## Hexagonal scandium: the lattice constant $a$

Scandium metal is hexagonal close-packed, with two atoms per cell, bound by its delocalised $3d$ and $4s$ electrons. Each atom has six neighbours in its own layer, at the distance $a$, and six slightly nearer ones in the layers above and below. Those contacts govern $c$, so a good $a$ alone does not prove a good cell.

The measured value stands in "Electronic structure investigation of the cubic inverse perovskite Sc3AlN" (2011, arXiv:1112.2697), which took it from earlier work as input for band-structure calculations. It does not describe the paper's own sputtered film, so substrate strain there plays no part.

| quantity, as the paper describes it | measured | unit | conditions | method | source |
| --- | --- | --- | --- | --- | --- |
| a: hexagonal a | 3.31 | Å | – | – | earlier work, as cited there |

The companion axis is $c = 5.27$ Å. The paper states neither a temperature nor an uncertainty for either length; I assume room temperature for both.

**Plan.** VASP 6.6.1 relaxes the cell from entry 9010985 of the Crystallography Open Database. LDA should bind too tightly and PBE come close. PBE+D3(BJ) adds a pairwise attraction that metallic electrons would largely screen, so it may shorten the cell too much. A coarse PBE run probes mesh and cutoff. Each cell took under five minutes of CPU time on one core. AM05, PBEsol and RPBE relaxations were also planned but did not finish in time.

**LDA.** `ISIF = 3` frees cell and atoms together; without a `GGA` line, the LDA dataset sets the functional.

Input:

```
=== INCAR ===
ALGO = Normal ; EDIFF = 1E-6
EDIFFG = -0.01 ; ENCUT = 600
IBRION = 2 ; ISIF = 3
ISMEAR = 1 ; LASPH = True
LCHARG = False ; LREAL = False
LWAVE = False ; NELM = 80
NSW = 90 ; PREC = Accurate
SIGMA = 0.1
=== KPOINTS ===
k-points
0
Gamma
  15 15 7
=== POSCAR ===
Sc
1.0
    3.3090000000      0.0000000000      0.0000000000
   -1.6545000000      2.8656780611      0.0000000000
    0.0000000000      0.0000000000      5.2733000000
Sc
2
Direct
    0.3333333333      0.6666666667      0.2500000000
    0.6666666667      0.3333333333      0.7500000000
=== PAW datasets ===
Sc_sv (LDA set)
```

Launched with:

```
mpirun -np 1 vasp_std > vasp.out
```

What it prints ([...] marks what is left out):

```
--- OSZICAR ---
   1 F= -.13354908E+02 E0= -.13354426E+02  d E =-.133549E+02
   2 F= -.13442332E+02 E0= -.13441838E+02  d E =-.874235E-01
   3 F= -.13445542E+02 E0= -.13445108E+02  d E =-.906337E-01
[...]
   7 F= -.13448262E+02 E0= -.13447919E+02  d E =-.274705E-02
   8 F= -.13448261E+02 E0= -.13447921E+02  d E =-.274646E-02
   9 F= -.13448271E+02 E0= -.13447923E+02  d E =-.103398E-04
--- OUTCAR ---
 The point group associated with its full space group is D_6h.
 Subroutine INISYM returns: Found 24 space group operations
 Found    108 irreducible k-points:
   k-points           NKPTS =    108   k-points in BZ     NKDIM =    108   number of bands    NBANDS=     15
[...]
  in kB        0.1717442      0.1717442      0.5303428      0.0000000     -0.0000000      0.0000000
  external PRESSURE =       0.2912771 kB  Pullay stress =       0.0000000 kB
[...]
 VOLUME and BASIS-vectors are now :
  energy-cutoff  :      600.00
  volume of cell :       45.16
      direct lattice vectors                 reciprocal lattice vectors
     3.234194195  0.000000000  0.000000000     0.309196028  0.178514410 -0.000000000
    -1.617097098  2.800894334  0.000000000     0.000000000  0.357028820 -0.000000000
    -0.000000000  0.000000000  4.985715042    -0.000000000 -0.000000000  0.200573035
[...]
 POSITION                                       TOTAL-FORCE (eV/Angst)
     -0.00000      1.86726      1.24643         0.000000     -0.000000     -0.000000
      1.61710      0.93363      3.73929        -0.000000      0.000000      0.000000
[...]
  FREE ENERGIE OF THE ION-ELECTRON SYSTEM (eV)
  free  energy   TOTEN  =       -13.4482714611 eV
  energy  without entropy=      -13.4472273759  energy(sigma->0) =      -13.44792343
[...]
 reached required accuracy - stopping structural energy minimisation
[...]
```

The run used 3.6 min of wall time (3.6 min of CPU time) on 1 MPI rank of AMD EPYC 9R45 96, shared host; peak memory 0.19 GiB.

The first lattice vector gives 3.234 Å. Because the cell had shrunk under a basis chosen for the larger start cell, a second relaxation followed and gave the final 3.235 Å.

**Coarse PBE.** `GGA = PE` selects PBE. The mesh is 8×8×4 and the cutoff 300 eV, against 15×15×7 and 600 eV elsewhere.

Input file:

```
=== INCAR ===
PREC = Accurate ; ENCUT = 300
EDIFF = 1E-7 ; ISMEAR = 1
SIGMA = 0.1 ; LREAL = False
LASPH = True ; NELM = 80
ALGO = Normal ; ISIF = 3
LWAVE = False ; LCHARG = False
GGA = PE ; IBRION = 2
NSW = 90 ; EDIFFG = -0.005
=== KPOINTS ===
Automatic mesh
0
Gamma
  8 8 4
=== POSCAR ===
Sc
1.0
    3.3124190409     -0.0000000000     -0.0000000000
   -1.6562095205      2.8686390374     -0.0000000000
    0.0000000000      0.0000000000      5.1330575705
  Sc
     2
Direct
     0.3333333332999970    0.6666666667000030    0.2500000000000000
     0.6666666667000030    0.3333333332999970    0.7500000000000000
=== PAW datasets ===
Sc_sv (PBE set)
[the cell comes from an earlier relaxation]
```

Command:

```
mpirun -np 1 vasp_std > vasp.out
```

Printed output ([...] marks what is left out):

```
--- OSZICAR ---
N       E                     dE             d eps       ncg     rms          rms(c)
[...]
DAV:  13    -0.125060850880E+02    0.29116E-06   -0.20427E-08   639   0.266E-03    0.191E-04
DAV:  14    -0.125060850987E+02   -0.10675E-07   -0.67121E-09   583   0.185E-03
   1 F= -.12506085E+02 E0= -.12507189E+02  d E =-.125061E+02
--- OUTCAR ---
 The point group associated with its full space group is D_6h.
 Subroutine INISYM returns: Found 24 space group operations
 Found     30 irreducible k-points:
   k-points           NKPTS =     30   k-points in BZ     NKDIM =     30   number of bands    NBANDS=     15
[...]
  in kB        0.0461429      0.0461429     -0.0255270     -0.0000000      0.0000000      0.0000000
  external PRESSURE =       0.0222529 kB  Pullay stress =       0.0000000 kB
[...]
 VOLUME and BASIS-vectors are now :
  energy-cutoff  :      300.00
  volume of cell :       48.78
      direct lattice vectors                 reciprocal lattice vectors
     3.312419041  0.000000000  0.000000000     0.301894171  0.174298681  0.000000000
    -1.656209521  2.868639037  0.000000000     0.000000000  0.348597362  0.000000000
     0.000000000  0.000000000  5.133057571     0.000000000  0.000000000  0.194815660
[...]
 POSITION                                       TOTAL-FORCE (eV/Angst)
     -0.00000      1.91243      1.28326         0.000000      0.000000      0.000000
      1.65621      0.95621      3.84979        -0.000000     -0.000000      0.000000
[...]
  FREE ENERGIE OF THE ION-ELECTRON SYSTEM (eV)
  free  energy   TOTEN  =       -12.5060850987 eV
  energy  without entropy=      -12.5093971385  energy(sigma->0) =      -12.50718911
[...]
 reached required accuracy - stopping structural energy minimisation
[...]
```

Time: 10 s of wall time (9.1 s of CPU time) on 1 MPI rank of AMD EPYC 7R13 (Zen 3), shared host; peak memory 0.1 GiB.

The cell from the first relaxation passes at once. The lattice vectors give $a$ and $c = 5.133$ Å.

**Comparison.** The final cells give these values of $a$.

| quantity | level | computed | measured | computed − measured |
| --- | --- | --- | --- | --- |
| lattice constant a (Å) | PBE, coarse k mesh, 300 eV | 3.312 | 3.31 | +0.002 (+0.1 %) |
|  | LDA | 3.235 |  | −0.075 (−2.3 %) |
|  | PBE | 3.323 |  | +0.013 (+0.4 %) |
|  | PBE+D3(BJ) | 3.273 |  | −0.037 (−1.1 %) |

The coarse run's near-perfect $a$ is luck: better settings move PBE away from experiment. The calculations also lack zero-point motion and temperature, which, as a recalled rule of thumb, lengthen a lattice by roughly 0.1 to 0.5 %. Allowing for that, PBE is too long and PBE+D3(BJ) too short, by amounts that overlap within this rough range, so $a$ alone does not rank them. LDA remains clearly short.

The other axis does separate them. Against 5.27 Å, $c$ is 5.153 Å in PBE, 5.066 Å with D3(BJ) and 4.987 Å in LDA. Thermal expansion has the right sign but covers only a small part of even the PBE miss. At all four levels the ratio $c/a$ is roughly 3 % below the measured one. Going from the coarse to the fine PBE settings lengthened $c$ only from 5.133 to 5.153 Å, so mesh and cutoff are unlikely to explain the rest. The shared error may lie in the functionals or the datasets; these runs cannot say which.

The paper also lists calculated values, 3.33 and 5.30 Å, and names the Wu-Cohen functional as its method. Within rounding, their ratio equals the measured one, perhaps because only the volume was varied; that is a guess. Wu-Cohen normally gives shorter lattices than PBE, so the long cell is puzzling. The paper does not explain how these values were obtained, and its calculated constant for Sc3AlN differs between a figure caption and the main text, so they carry little weight here. A finished PBEsol relaxation, from a closely related functional, would be a useful check.

**The setting that mattered most** was the functional. At equal mesh and cutoff, going from LDA to PBE, each with its own dataset, lengthens $a$ by 0.088 Å. Adding D3(BJ) to PBE takes back 0.050 Å, while refining mesh and cutoff together moves the PBE value only from 3.312 to 3.323 Å.

Results with r2SCAN are not shown here.
